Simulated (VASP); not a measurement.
# LaIr2 (Fd-3m) in VASP: notebook

The runs below take LaIr2 through single point, relaxation of cell and atoms, with PBEsol.

All numbers are computed with VASP 6.6.1; they aren't measurements. Logs are shortened: lines on timing, memory, paths and dates and some standing lists are left out, and cuts for length are marked.

### 1 The cell of the first run

Symmetry: Fd-3m, No. 227, cubic system. Conventional cell: a = 7.638 Å, b = 7.638 Å, c = 7.638 Å, α = 90.00°, β = 90.00°, γ = 90.00°. Within 4.2 Å of La (site symmetry -43m) lie 12 Ir at 3.17 Å and 4 La at 3.31 Å. Ir (site symmetry -3m) has 6 Ir at 2.70 Å and 6 La at 3.17 Å within 3.6 Å.

### 2 Single point, PBEsol

Input file INCAR:

```
SYSTEM = LaIr2
  ALGO = Normal
  EDIFF = 1E-7
  ENCUT = 520
  GGA = PS
  ISIF = 2
  ISMEAR = -1
  LASPH = .True.
  LCHARG = .True.
  LELF = .True.
  LREAL = .False.
  LVHAR = .True.
  LWAVE = .False.
  NBANDS = 38
  NELM = 100
  PREC = Accurate
  SIGMA = 0.05
```

Input file KPOINTS:

```
k-points
0
Gamma
  8 8 8
  0 0 0
```

Input file POSCAR:

```
LaIr2
1.0
    0.0000000000      3.8189642031      3.8189642031
    3.8189642031      0.0000000000      3.8189642031
    3.8189642031      3.8189642031      0.0000000000
La Ir
2 4
Direct
    0.0000000000      0.0000000000      0.0000000000
    0.2500000000      0.2500000000      0.2500000000
    0.6250000000      0.6250000000      0.6250000000
    0.1250000000      0.6250000000      0.6250000000
    0.6250000000      0.6250000000      0.1250000000
    0.6250000000      0.1250000000      0.6250000000
```

Potentials or basis: VASP PAW PBE potentials, release 64 (La, Ir).

The run is started by

```
> cat potpaw_PBE.64/La/POTCAR potpaw_PBE.64/Ir/POTCAR > POTCAR
> mpirun -np 1 vasp_std > vasp.out
```

OUTCAR:

```text
SYSTEM = LaIr2
   EDIFF = 1E-7
   ENCUT = 520
   GGA = PS
   ISIF = 2
   ISMEAR = -1
   LASPH = .True.
   LREAL = .False.
   NELM = 100
   PREC = Accurate

 ion  position               nearest neighbor table
   1  0.000  0.000  0.000-   3 3.17   3 3.17   4 3.17   5 3.17   6 3.17   4 3.17   6 3.17   5 3.17
                             5 3.17   3 3.17   4 3.17   6 3.17   2 3.31   2 3.31   2 3.31   2 3.31
   2  0.250  0.250  0.250-   4 3.17   5 3.17   6 3.17   3 3.17   3 3.17   6 3.17   3 3.17   5 3.17
                             4 3.17   5 3.17   4 3.17   6 3.17   1 3.31   1 3.31   1 3.31   1 3.31
   3  0.625  0.625  0.625-   4 2.70   5 2.70   6 2.70   5 2.70   6 2.70   4 2.70   1 3.17   2 3.17
                             1 3.17   2 3.17   1 3.17   2 3.17
   4  0.125  0.625  0.625-   3 2.70   5 2.70   6 2.70   3 2.70   5 2.70   6 2.70   1 3.17   2 3.17
                             1 3.17   2 3.17   2 3.17   1 3.17
   5  0.625  0.625  0.125-   3 2.70   3 2.70   4 2.70   6 2.70   6 2.70   4 2.70   1 3.17   2 3.17
                             1 3.17   2 3.17   1 3.17   2 3.17
   6  0.625  0.125  0.625-   3 2.70   5 2.70   3 2.70   4 2.70   5 2.70   4 2.70   1 3.17   2 3.17
                             1 3.17   2 3.17   1 3.17   2 3.17

  LATTYP: Found a face centered cubic cell.
 ALAT       =     7.6379284062

  Lattice vectors:

 A1 = (   0.0000000000,   3.8189642031,   3.8189642031)
 A2 = (   3.8189642031,   0.0000000000,   3.8189642031)
 A3 = (   3.8189642031,   3.8189642031,   0.0000000000)

Analysis of symmetry for initial positions (statically):
=====================================================================
 Subroutine PRICEL returns:
 Original cell was already a primitive cell.

 Routine SETGRP: Setting up the symmetry group for a
 face centered cubic supercell.

 Subroutine GETGRP returns: Found 48 space group operations
 (whereof 24 operations were pure point group operations)
 out of a pool of 48 trial point group operations.

The static configuration has the point symmetry T_d .
 The point group associated with its full space group is O_h .

Analysis of symmetry for dynamics (positions and initial velocities):
=====================================================================
 Subroutine PRICEL returns:
 Original cell was already a primitive cell.

 Routine SETGRP: Setting up the symmetry group for a
 face centered cubic supercell.

 Subroutine GETGRP returns: Found 48 space group operations
 (whereof 24 operations were pure point group operations)
 out of a pool of 48 trial point group operations.

The dynamic configuration has the point symmetry T_d .
 The point group associated with its full space group is O_h .

 Subroutine INISYM returns: Found 48 space group operations
 (whereof 24 operations are pure point group operations),
 and found     1 'primitive' translations

----------------------------------------------------------------------------------------

                                     Primitive cell

  volume of cell :     111.3953

  direct lattice vectors                    reciprocal lattice vectors
     0.000000000  3.818964203  3.818964203    -0.130925553  0.130925553  0.130925553
     3.818964203  0.000000000  3.818964203     0.130925553 -0.130925553  0.130925553
     3.818964203  3.818964203  0.000000000     0.130925553  0.130925553 -0.130925553

  length of vectors
     5.400830970  5.400830970  5.400830970     0.226769710  0.226769710  0.226769710

  position of ions in fractional coordinates (direct lattice)
     0.000000000  0.000000000  0.000000000
     0.250000000  0.250000000  0.250000000
     0.625000000  0.625000000  0.625000000
     0.125000000  0.625000000  0.625000000
     0.625000000  0.625000000  0.125000000
     0.625000000  0.125000000  0.625000000

  ion indices of the primitive-cell ions
   primitive index   ion index
                 1           1
                 2           2
                 3           3
                 4           4
                 5           5
                 6           6

----------------------------------------------------------------------------------------

 KPOINTS: k-points

Automatic generation of k-mesh.
 Grid dimensions read from file:
 generate k-points for:    8    8    8

 Generating k-lattice:

  Cartesian coordinates                     Fractional coordinates (reciprocal lattice)
    -0.016365694  0.016365694  0.016365694     0.125000000  0.000000000  0.000000000
     0.016365694 -0.016365694  0.016365694     0.000000000  0.125000000  0.000000000
     0.016365694  0.016365694 -0.016365694     0.000000000  0.000000000  0.125000000

  Length of vectors
     0.028346214  0.028346214  0.028346214

  Shift w.r.t. Gamma in fractional coordinates (k-lattice)
     0.000000000  0.000000000  0.000000000

 Subroutine IBZKPT returns following result:
 ===========================================

 Found     29 irreducible k-points:

 Following reciprocal coordinates:
            Coordinates               Weight
  0.000000  0.000000  0.000000      1.000000
  0.125000  0.000000  0.000000      8.000000
  0.250000  0.000000  0.000000      8.000000
  0.375000  0.000000  0.000000      8.000000
  0.500000  0.000000  0.000000      4.000000
  0.125000  0.125000  0.000000      6.000000
[... 16 lines left out ...]
  0.500000  0.250000  0.125000     48.000000
 -0.375000  0.250000  0.125000     24.000000
 [... further k-points ...]
   k-points           NKPTS =     29   k-points in BZ     NKDIM =     29   number of bands    NBANDS=     38
   number of dos      NEDOS =    301   number of ions     NIONS =      6
   total plane-waves  NPLWV =  64000
   dimension x,y,z NGX =    40 NGY =   40 NGZ =   40
   dimension x,y,z NGXF=    80 NGYF=   80 NGZF=   80
   ions per type =               2   4
   NGX,Y,Z   is equivalent  to a cutoff of  12.31, 12.31, 12.31 a.u.
   NGXF,Y,Z  is equivalent  to a cutoff of  24.63, 24.63, 24.63 a.u.
 SYSTEM =  LaIr2
   PREC   = accura    normal or accurate (medium, high low for compatibility)
   ISTART =      0    job   : 0-new  1-cont  2-samecut
   ICHARG =      2    charge: 1-file 2-atom 10-const
   ISPIN  =      1    spin polarized calculation?
   LNONCOLLINEAR =      F non collinear calculations
   LSORBIT =      F    spin-orbit coupling
   LASPH  =      T    aspherical Exc in radial PAW
   ENCUT  =  520.0 eV  38.22 Ry    6.18 a.u.  10.04 10.04 10.04*2*pi/ulx,y,z
   NELM   =    100;   NELMIN=  2; NELMDL= -5     # of ELM steps
   EDIFF  = 0.1E-06   stopping-criterion for ELM
   LREAL  =      F    real-space projection
   EDIFFG = 0.1E-05   stopping-criterion for IOM
   NSW    =      0    number of steps for IOM
   IBRION =     -1    ionic relax: 0-MD 1-quasi-New 2-CG
   NFREE  =      0    steps in history (QN), initial steepest desc. (CG)
   ISIF   =      2    stress and relaxation
   ISYM   =      2    0-nonsym 1-usesym 2-fastsym
   POTIM  = 0.5000    time-step for ionic-motion
   TEBEG  =    0.0;   TEEND  =   0.0 temperature during run
   PSTRESS=    0.0 pullay stress
   NELECT =      58.0000    total number of electrons
   NUPDOWN=      -1.0000    fix difference up-down
   EMIN   =  10.00;   EMAX   =-10.00  energy-range for DOS
   EFERMI =   0.00;   METHOD = LEGACY
   ISMEAR =    -1;   SIGMA  =   0.05  broadening in eV -4-tet -1-fermi 0-gaus
   EFERMI_NEDOS =   21; number of points for ismear=-14 and -15
   IALGO  =     38    algorithm
   IMIX   =      4    mixing-type and parameters
     AMIX     =   0.40;   BMIX     =  1.00
     AMIX_MAG =   1.60;   BMIX_MAG =  1.00
  volume/ion in A,a.u.               =      18.57       125.29
  Fermi-wavevector in a.u.,A,eV,Ry     =   1.317029  2.488823 23.600184  1.734565
  Thomas-Fermi vector in A             =   2.447099
   LORBIT       =      0    0 simple, 1 ext, 2 COOP (PROOUT), +10 PAW based schemes
   GGA     = PS    functional components
   LHFCALC =     F    Hartree Fock is set to
   AEXX    =    0.0000 exact exchange contribution
   IVDW    =     0    specifies the selected vdW correction
   LEPSILON=     F    determine dielectric tensor
   LRPA    =     F    only Hartree local field effects (RPA)
 non-spin polarized calculation
  energy-cutoff  :      520.00
  volume of cell :      111.40
 maximum number of plane-waves:      3028
   NGX = 21   NGY = 21   NGZ = 21

 number of electron      58.0000005 magnetization

 Free energy of the ion-electron system (eV)
  ---------------------------------------------------
  ext. energy  EPLUGINS =         0.00000000
  ---------------------------------------------------
  free energy    TOTEN  =       -54.20814959 eV

  energy without entropy =      -54.18901025  energy(sigma->0) =      -54.19857992

 E-fermi :  10.0375     XC(G=0): -12.6012

 val. band max:       10.0030148852   @ k =   0.2500   0.2500   0.0000
 cond. band min:      10.0606855393   @ k =   0.2500   0.2500   0.0000
 fundamental gap:      0.0576706540
 Fermi energy:        10.0374606067

 k-point     1 :       0.0000    0.0000    0.0000
  band No.  band energies     occupation
      1     -22.0473      2.00000
      2     -21.5124      2.00000
      3      -6.3413      2.00000
      4      -6.3413      2.00000
      5      -6.3413      2.00000
      6      -5.2777      2.00000
[... 30 lines left out ...]
     37      12.6575      0.00000
     38      12.6761      0.00000

 k-point     2 :       0.1250    0.0000    0.0000
  band No.  band energies     occupation
      1     -22.0318      2.00000
      2     -21.5284      2.00000
      3      -6.3520      2.00000
      4      -6.3520      2.00000
      5      -6.3282      2.00000
      6      -5.3117      2.00000
[... 30 lines left out ...]
     37      12.5539      0.00000
     38      12.7160      0.00000
[... 859 lines left out ...]
     37      12.7591      0.00000
     38      12.8992      0.00000

 k-point    24 :      -0.3750    0.2500    0.1250
  band No.  band energies     occupation
      1     -21.8730      2.00000
      2     -21.6906      2.00000
      3      -6.6292      2.00000
      4      -6.4678      2.00000
      5      -6.1084      2.00000
      6      -5.5008      2.00000
[... 30 lines left out ...]
     37      12.8299      0.00000
     38      12.9387      0.00000

 [... further k-points ...]

------------------------ aborting loop because EDIFF is reached ----------------------------------------

  FORCE on cell =-STRESS in cart. coord.  units (eV):
  Direction    XX          YY          ZZ          XY          YZ          ZX
  --------------------------------------------------------------------------------------
  -------------------------------------------------------------------------------------
  Total        0.1354654      0.1354654      0.1354654      0.0000000      0.0000000     -0.0000000
  in kB        1.9483738      1.9483738      1.9483738      0.0000000      0.0000000     -0.0000000
  external PRESSURE =       1.9483738 kB  Pullay stress =       0.0000000 kB

 VOLUME and BASIS-vectors are now :
 -----------------------------------------------------------------------------
  energy-cutoff  :      520.00
  volume of cell :      111.40
      direct lattice vectors                 reciprocal lattice vectors
     0.000000000  3.818964203  3.818964203    -0.130925553  0.130925553  0.130925553
     3.818964203  0.000000000  3.818964203     0.130925553 -0.130925553  0.130925553
     3.818964203  3.818964203  0.000000000     0.130925553  0.130925553 -0.130925553

 POSITION                                       TOTAL-FORCE (eV/Angst)
 -----------------------------------------------------------------------------------
      0.00000      0.00000      0.00000        -0.000000     -0.000000     -0.000000
      1.90948      1.90948      1.90948         0.000000      0.000000      0.000000
      4.77371      4.77371      4.77371         0.000000      0.000000     -0.000000
      4.77371      2.86422      2.86422         0.000000      0.000000     -0.000000
      2.86422      2.86422      4.77371         0.000000      0.000000     -0.000000
      2.86422      4.77371      2.86422         0.000000      0.000000     -0.000000
 -----------------------------------------------------------------------------------
    total drift:                                0.000000      0.000000      0.000000

  FREE ENERGIE OF THE ION-ELECTRON SYSTEM (eV)
  ---------------------------------------------------
  free  energy   TOTEN  =       -54.2081495924 eV

  energy  without entropy=      -54.1890102471  energy(sigma->0) =      -54.19857992
```

It took 2.4 min on 1 thread of AMD EPYC 9R45 (Zen 5), shared host; peak memory 0.28 GiB.

What came out:

```yaml
Free_energy: -54.2081 eV
Pressure: 0.2 GPa
Band_gap_on_the_k_mesh: zero (bands 29 and 30 overlap by 1.25 eV)
```

Levels at points of the mesh, in eV from the Fermi level:
| k point | band 27 | band 28 | band 29 | band 30 | band 31 | band 32 |
| --- | --- | --- | --- | --- | --- | --- |
| (0.00, 0.00, 0.00) | -0.61 | -0.61 | 0.76 | 0.76 | 0.76 | 0.87 |
| (0.50, 0.00, 0.00) | -0.82 | -0.22 | -0.22 | 0.71 | 0.71 | 1.06 |
| (0.50, 0.50, 0.00) | -0.62 | -0.62 | -0.49 | -0.49 | 1.06 | 1.06 |

Caveat: the PAW data sets were made with another functional, which shifts forces and pressure a little; spin-orbit coupling is left out, which moves the levels of the heavy elements.

### 3 Relaxation of cell and atoms, PBEsol

This run uses another cell than the first one, of 18.92 Å³/atom.

Input file INCAR:

```
SYSTEM = LaIr2
  PREC = Accurate
  ENCUT = 600
  EDIFF = 1E-6
  ISMEAR = -1
  SIGMA = 0.05
  LREAL = .False.
  LASPH = .True.
  NELM = 60
  ALGO = Normal
  ISIF = 3
  LWAVE = .False.
  LCHARG = .False.
  GGA = PS
  IBRION = 2
  NSW = 70
  EDIFFG = -0.005
```

Input file KPOINTS:

```
regular mesh
0
Gamma
  8 8 8
  0 0 0
```

POSCAR: that of step 2 with these lines changed.

```diff
@@ -2,5 +2,5 @@
 1.0
-    0.0000000000      3.8189642031      3.8189642031
-    3.8189642031      0.0000000000      3.8189642031
-    3.8189642031      3.8189642031      0.0000000000
+    0.0000000000      3.8430000000      3.8430000000
+    3.8430000000      0.0000000000      3.8430000000
+    3.8430000000      3.8430000000      0.0000000000
 La Ir
```

Potentials or basis: VASP PAW PBE potentials, release 64 (La, Ir).

The run is started by

```
> cat potpaw_PBE.64/La/POTCAR potpaw_PBE.64/Ir/POTCAR > POTCAR
> mpirun -np 1 vasp_std > vasp.out
```

Run time: 7.7 min. Hardware: 1 thread of AMD EPYC 9R45 (Zen 5), shared host; peak memory 0.39 GiB.

It converged, with:

* Free energy: -54.2082 eV
* Relaxed volume: 18.59 Å³/atom
* Relaxed cell: a = 5.403 Å, b = 5.403 Å, c = 5.403 Å, α = 60.00°, β = 60.00°, γ = 60.00°
* Space group after relaxing (to 0.1 Å): Fd-3m (No. 227)
* Energy gained by relaxing: 3.5 meV/atom
* Ionic steps: 3
* Pressure after relaxing: 0.0 GPa
* Band gap on the k mesh: zero (bands 29 and 30 overlap by 1.25 eV)

The path:
| step | energy change (eV) | largest force (eV/Å) | pressure (GPa) | volume (Å³) |
| --- | --- | --- | --- | --- |
| 1 | 0.0000 | 0.0000 | -3.31 | 113.51 |
| 2 | 0.0890 | 0.0000 | 8.46 | 107.21 |
| 3 | -0.0208 | 0.0000 | -0.04 | 111.55 |

Final structure:
```
La Ir
1.0
     0.00000    3.82079    3.82079
     3.82079    0.00000    3.82079
     3.82079    3.82079    0.00000
La Ir
2 4
Direct
  0.00000 0.00000 0.00000
  0.25000 0.25000 0.25000
  0.62500 0.62500 0.62500
  0.12500 0.62500 0.62500
  0.62500 0.62500 0.12500
  0.62500 0.12500 0.62500
```

Levels at points of the mesh, in eV from the Fermi level:
| k point | band 27 | band 28 | band 29 | band 30 | band 31 | band 32 |
| --- | --- | --- | --- | --- | --- | --- |
| (0.00, 0.00, 0.00) | -0.61 | -0.61 | 0.75 | 0.75 | 0.75 | 0.86 |
| (0.50, 0.00, 0.00) | -0.82 | -0.22 | -0.22 | 0.71 | 0.71 | 1.06 |
| (0.50, 0.50, 0.00) | -0.62 | -0.62 | -0.49 | -0.49 | 1.06 | 1.06 |

Caveat: the PAW data sets were made with another functional, which shifts forces and pressure a little; spin-orbit coupling is left out, which moves the levels of the heavy elements.

The gap in the log of VASP goes by the Fermi energy; the results here count the filled bands.